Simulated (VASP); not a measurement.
# Si4N5 (a cell with a defect) in VASP: a series of runs

Aim: see how the results for Si4N5 (a cell with a defect) move with the level of theory and the settings. Levels: PBE, LDA. Tasks: single point.

Program: VASP 6.6.1. These are calculated values, not measurements. Logs are shortened: lines on timing, memory, paths and dates and some standing lists are left out, and cuts for length are marked.

## 1. The cell of the first run

The cell holds a defect, 27 atoms: a = 7.663 Å, b = 7.663 Å, c = 5.852 Å, α = 90.00°, β = 90.00°, γ = 120.00°.

## 2. Single point, PBE

The input, INCAR:

```
PREC     = Accurate       # precision mode
ENCUT    = 520            # plane-wave cutoff, eV
EDIFF    = 1E-6           # SCF threshold, eV
ISMEAR   = -1             # smearing method
SIGMA    = 0.01           # smearing width, eV
LREAL    = F              # projectors in reciprocal space
LASPH    = T              # aspherical terms in the spheres
NELM     = 120            # most SCF steps
ALGO     = Normal         # electronic algorithm
ISIF     = 2              # what is computed and relaxed
LWAVE    = F              # write WAVECAR
LCHARG   = T              # write CHGCAR
GGA      = PE             # functional
LELF     = T              # ELF
LVHAR    = T            
NELECT   = 122.0        
NBANDS   = 80             # bands
GGA_COMPAT= F
```

The input, KPOINTS:

```
Automatic mesh
0
Gamma
  1 1 1
```

The input, POSCAR:

```
Si4N5
1.0
    7.6633883346      0.0000000000      0.0000000000
   -3.8316941673      6.6366889768      0.0000000000
    0.0000000000      0.0000000000      5.8522779955
Si N
12 15
Direct
    0.2302299544      0.8229169472      0.3745387005
    0.4037319765      0.2276700148      0.1271241812
    0.8218327638      0.5937714133      0.1269873455
    0.1748181779      0.4062650557      0.3749663083
    0.5918790585      0.7687660643      0.3741254761
    0.7694937927      0.1755372370      0.1263808012
    0.2297959512      0.8226776430      0.8761918368
    0.4027939693      0.2283633575      0.6265422728
    0.8277517425      0.5991365164      0.6260259427
    0.1754658772      0.4067746485      0.8752522857
    0.5920991747      0.7697987555      0.8753372292
    0.7664610997      0.1751536931      0.6250204433
    0.3326817545      0.6657029167      0.3728571314
    0.6650098493      0.3325269905      0.1297703993
    0.9669955164      0.6650382252      0.3745935230
    0.2939470018      0.9670803111      0.1256012874
    0.6721167985      0.7056201785      0.1245285855
    0.3324987771      0.3002301143      0.3781750079
    0.0319809264      0.3270788418      0.1246253159
    0.6965327844      0.0315509994      0.3771062918
    0.3328631020      0.6662200761      0.8718590347
    0.9659145687      0.6636022045      0.8787441418
    0.2985449751      0.9680855038      0.6258636971
    0.6699126727      0.6997005916      0.6255079068
    0.3361616451      0.3029061312      0.8756941617
    0.0280528071      0.3308514013      0.6255600316
    0.6951441834      0.0334385811      0.8746967486
```

Potentials or basis: VASP PAW PBE potentials, release 64 (Si, N).

The run is started by

```console
$ cat potpaw_PBE.64/Si/POTCAR potpaw_PBE.64/N/POTCAR > POTCAR
$ mpirun -np 1 vasp_gam > vasp.out
```

OUTCAR:

```text
PREC = Accurate
   ENCUT = 520
   EDIFF = 1E-6
   ISMEAR = -1
   LREAL = F
   LASPH = T
   NELM = 120
   ISIF = 2
   GGA = PE
   NELECT = 122.0

 ion  position               nearest neighbor table
   1  0.230  0.823  0.375-  13 1.74  16 1.74  15 1.76  23 1.76   7 2.92   7 2.94   5 3.00   4 3.00
                             9 3.05   2 3.06   8 3.08   3 3.08
   2  0.404  0.228  0.127-  16 1.74  14 1.75  25 1.75  18 1.75   8 2.92   8 2.93   6 3.02   3 3.02
                             1 3.06   7 3.07   4 3.07  10 3.09
   3  0.822  0.594  0.127-  22 1.74  15 1.74  17 1.74  14 1.75   9 2.92   9 2.93   6 3.02   2 3.02
                             5 3.06  11 3.08   1 3.08   7 3.09
   4  0.175  0.406  0.375-  13 1.74  19 1.75  26 1.76  18 1.76  10 2.92  10 2.93   1 3.00   5 3.01
                             6 3.07   2 3.07   8 3.08  12 3.09
   5  0.592  0.769  0.374-  13 1.73  17 1.74  20 1.76  24 1.77  11 2.92  11 2.93   1 3.00   4 3.01
                             3 3.06   6 3.07  12 3.08   9 3.08
   6  0.769  0.176  0.126-  14 1.75  19 1.75  27 1.75  20 1.75  12 2.92  12 2.93   2 3.02   3 3.02
                             4 3.07   5 3.07  11 3.07  10 3.08
   7  0.230  0.823  0.876-  21 1.73  16 1.75  23 1.75  22 1.76   1 2.92   1 2.94  11 3.00  10 3.00
                             9 3.05   2 3.07   8 3.07   3 3.09
   8  0.403  0.228  0.627-  18 1.73  25 1.73  23 1.74   2 2.92   2 2.93  12 3.01  10 3.07   9 3.07
                             7 3.07   4 3.08   1 3.08
   9  0.828  0.599  0.626-  24 1.73  15 1.74  22 1.74   3 2.92   3 2.93  12 3.04   7 3.05   1 3.05
[... 8 lines left out ...]
  14  0.665  0.333  0.130-   2 1.75   3 1.75   6 1.75
  15  0.967  0.665  0.375-   9 1.74   3 1.74   1 1.76
  16  0.294  0.967  0.126-   2 1.74   1 1.74   7 1.75
  17  0.672  0.706  0.125-   3 1.74   5 1.74  11 1.75
  18  0.332  0.300  0.378-   8 1.73   2 1.75   4 1.76
  19  0.032  0.327  0.125-  10 1.74   4 1.75   6 1.75
  20  0.697  0.032  0.377-  12 1.74   6 1.75   5 1.76
  21  0.333  0.666  0.872-  11 1.73   7 1.73  10 1.73
  22  0.966  0.664  0.879-   3 1.74   9 1.74   7 1.76
  23  0.299  0.968  0.626-   8 1.74   7 1.75   1 1.76
  24  0.670  0.700  0.626-   9 1.73  11 1.76   5 1.77
  25  0.336  0.303  0.876-   8 1.73   2 1.75  10 1.77
  26  0.028  0.331  0.626-  12 1.75  10 1.76   4 1.76
  27  0.695  0.033  0.875-  12 1.74   6 1.75  11 1.76

  LATTYP: Found a hexagonal cell.
 ALAT       =     7.6633883346
 C/A-ratio  =     0.7636671587

  Lattice vectors:

 A1 = (   7.6633883346,   0.0000000000,   0.0000000000)
 A2 = (  -3.8316941673,   6.6366889768,   0.0000000000)
 A3 = (   0.0000000000,   0.0000000000,   5.8522779955)

Analysis of symmetry for initial positions (statically):
=====================================================================
 Subroutine PRICEL returns:
 Original cell was already a primitive cell.

[... 156 lines left out ...]
   TEBEG  =    0.0;   TEEND  =   0.0 temperature during run
   PSTRESS=    0.0 pullay stress
   NELECT =     122.0000    total number of electrons
   NUPDOWN=      -1.0000    fix difference up-down
   EMIN   =  10.00;   EMAX   =-10.00  energy-range for DOS
   EFERMI =   0.00;   METHOD = LEGACY
   ISMEAR =    -1;   SIGMA  =   0.01  broadening in eV -4-tet -1-fermi 0-gaus
   EFERMI_NEDOS =   21; number of points for ismear=-14 and -15
   IALGO  =     38    algorithm
   IMIX   =      4    mixing-type and parameters
     AMIX     =   0.40;   BMIX     =  1.00
     AMIX_MAG =   1.60;   BMIX_MAG =  1.00
  volume/ion in A,a.u.               =      11.02        74.39
  Fermi-wavevector in a.u.,A,eV,Ry     =   1.216081  2.298059 20.121003  1.478852
  Thomas-Fermi vector in A             =   2.351446
   LORBIT       =      0    0 simple, 1 ext, 2 COOP (PROOUT), +10 PAW based schemes
   GGA     = PE    functional components
   LHFCALC =     F    Hartree Fock is set to
   AEXX    =    0.0000 exact exchange contribution
   IVDW    =     0    specifies the selected vdW correction
   LEPSILON=     F    determine dielectric tensor
   LRPA    =     F    only Hartree local field effects (RPA)
 non-spin polarized calculation
  energy-cutoff  :      520.00
  volume of cell :      297.64
 maximum number of plane-waves:      3980
 NGX is ok and might be reduce to    60
   NGX = 29   NGY = 29   NGZ = 21

 number of electron     121.9999990 magnetization

 Free energy of the ion-electron system (eV)
  ---------------------------------------------------
  ext. energy  EPLUGINS =         0.00000000
  ---------------------------------------------------
  free energy    TOTEN  =      -220.54993926 eV

  energy without entropy =     -220.54993926  energy(sigma->0) =     -220.54993926

 E-fermi :   6.4682     XC(G=0): -10.5268

 val. band max:        6.1827224091   @ k =   0.0000   0.0000   0.0000
 cond. band min:       9.1507880067   @ k =   0.0000   0.0000   0.0000
 fundamental gap:      2.9680655976
 Fermi energy:         6.4681892278

 k-point     1 :       0.0000    0.0000    0.0000
  band No.  band energies     occupation
      1     -11.5565      2.00000
      2     -10.2373      2.00000
      3     -10.2354      2.00000
      4      -9.5666      2.00000
      5      -9.4809      2.00000
      6      -9.4694      2.00000
[... 65 lines left out ...]
     72      11.5170      0.00000
     73      11.5333      0.00000
 [bands above 73 left out]

------------------------ aborting loop because EDIFF is reached ----------------------------------------

  FORCE on cell =-STRESS in cart. coord.  units (eV):
  Direction    XX          YY          ZZ          XY          YZ          ZX
  --------------------------------------------------------------------------------------
  -------------------------------------------------------------------------------------
  Total      -20.6704421    -19.9764807     -0.0978125      0.1429829     -0.0803610     -0.1308825
  in kB     -111.2661602   -107.5306613     -0.5265110      0.7696571     -0.4325724     -0.7045224
  external PRESSURE =     -73.1077775 kB  Pullay stress =       0.0000000 kB

 VOLUME and BASIS-vectors are now :
 -----------------------------------------------------------------------------
  energy-cutoff  :      520.00
  volume of cell :      297.64
      direct lattice vectors                 reciprocal lattice vectors
     7.663388335  0.000000000  0.000000000     0.130490581  0.075338772  0.000000000
    -3.831694167  6.636688977  0.000000000     0.000000000  0.150677545  0.000000000
     0.000000000  0.000000000  5.852277995     0.000000000  0.000000000  0.170873633

 POSITION                                       TOTAL-FORCE (eV/Angst)
 -----------------------------------------------------------------------------------
     -1.38882      5.46144      2.19190         0.099432      0.399806      0.009760
      2.22159      1.51098      0.74397        -0.445637      0.060119     -0.036655
      4.02287      3.94068      0.74317         0.053307      0.339501     -0.084325
     -0.21698      2.69625      2.19441        -0.385241     -0.192473      0.037927
      1.59012      5.10206      2.18949         0.405008     -0.267444      0.083601
      5.22432      1.16499      0.73962         0.340184     -0.255290     -0.070069
[... 19 lines left out ...]
     -1.05274      2.19576      3.66095         0.211275     -0.068828     -0.060316
      5.19903      0.22192      5.11897         0.074346      0.491356     -0.381794
 -----------------------------------------------------------------------------------
    total drift:                               -0.000381     -0.000435      0.000403

  FREE ENERGIE OF THE ION-ELECTRON SYSTEM (eV)
  ---------------------------------------------------
  free  energy   TOTEN  =      -220.5499392579 eV

  energy  without entropy=     -220.5499392579  energy(sigma->0) =     -220.54993926
```

OSZICAR:

```text
N       E                     dE             d eps       ncg     rms          rms(c)
DAV:   1     0.106593948200E+04    0.10659E+04   -0.66918E+04   160   0.147E+03
DAV:   2    -0.125413683412E+03   -0.11914E+04   -0.11281E+04   248   0.342E+02
DAV:   3    -0.249089934343E+03   -0.12368E+03   -0.12235E+03   192   0.116E+02
DAV:   4    -0.252563050533E+03   -0.34731E+01   -0.34641E+01   192   0.212E+01
DAV:   5    -0.252637852614E+03   -0.74802E-01   -0.74770E-01   200   0.318E+00    0.399E+01
DAV:   6    -0.220660314700E+03    0.31978E+02   -0.12774E+02   184   0.336E+01    0.175E+01
DAV:   7    -0.220604980025E+03    0.55335E-01   -0.54109E+00   192   0.752E+00    0.862E+00
DAV:   8    -0.220537831467E+03    0.67149E-01   -0.32175E-01   192   0.222E+00    0.291E+00
DAV:   9    -0.220545117088E+03   -0.72856E-02   -0.63707E-02   192   0.105E+00    0.489E-01
DAV:  10    -0.220547921499E+03   -0.28044E-02   -0.61776E-03   184   0.282E-01    0.277E-01
DAV:  11    -0.220549811722E+03   -0.18902E-02   -0.23071E-03   184   0.189E-01    0.540E-02
DAV:  12    -0.220549883125E+03   -0.71403E-04   -0.16540E-04   208   0.616E-02    0.248E-02
DAV:  13    -0.220549924840E+03   -0.41715E-04   -0.79668E-05   184   0.317E-02    0.112E-02
DAV:  14    -0.220549933735E+03   -0.88950E-05   -0.11756E-05   192   0.153E-02    0.536E-03
DAV:  15    -0.220549938977E+03   -0.52418E-05   -0.67825E-06   176   0.101E-02    0.287E-03
DAV:  16    -0.220549939258E+03   -0.28125E-06   -0.72556E-07   120   0.336E-03
   1 F= -.22054994E+03 E0= -.22054994E+03  d E =-.251958E-12
```

Run time: 47 s. Hardware: 1 thread of Intel Xeon 6975P-C (Granite Rapids), shared host; peak memory 0.37 GiB.

What came out:

| Item | Value |
| --- | --- |
| Free energy | -220.5499 eV |
| Largest force | 1.069 eV/Å |

Forces in eV/Å, atoms in the order of the input:
```
Si   0.099  0.400  0.010
Si  -0.446  0.060 -0.037
Si   0.053  0.340 -0.084
Si  -0.385 -0.192  0.038
Si   0.405 -0.267  0.084
Si   0.340 -0.255 -0.070
Si   0.068  0.379  0.066
Si  -0.017  0.196  0.024
Si   0.255 -0.154  0.090
Si  -0.321 -0.208 -0.033
Si   0.381 -0.231 -0.023
Si  -0.028 -0.026  0.121
N   -0.068  0.014  0.112
N    0.050  0.022 -0.051
N   -0.546 -0.251  0.842
N   -0.057 -0.572 -0.019
N   -0.395  0.300  0.080
N    0.506 -0.309  0.315
N    0.374  0.056  0.094
N    0.011  0.682  0.303
N   -0.063 -0.006  0.089
N   -0.456 -0.181 -0.950
N   -0.192 -0.164 -0.045
N   -0.200  0.289 -0.085
N    0.347 -0.343 -0.428
N    0.211 -0.069 -0.060
N    0.074  0.491 -0.382
```

Levels at points of the mesh, in eV from the Fermi level:
| k point | band 59 | band 60 | band 61 | band 62 | band 63 | band 64 |
| --- | --- | --- | --- | --- | --- | --- |
| (0.00, 0.00, 0.00) | -0.89 | -0.31 | -0.29 | 2.68 | 2.82 | 4.22 |

Caveat: the k points lie up to 1.07 Å⁻¹ apart; the cell carries a net charge on a neutralising background, which shifts energy and pressure; the cell is charged against a uniform background, so pressure and absolute levels hang on convention.

(Continued in part 2 of 3.)
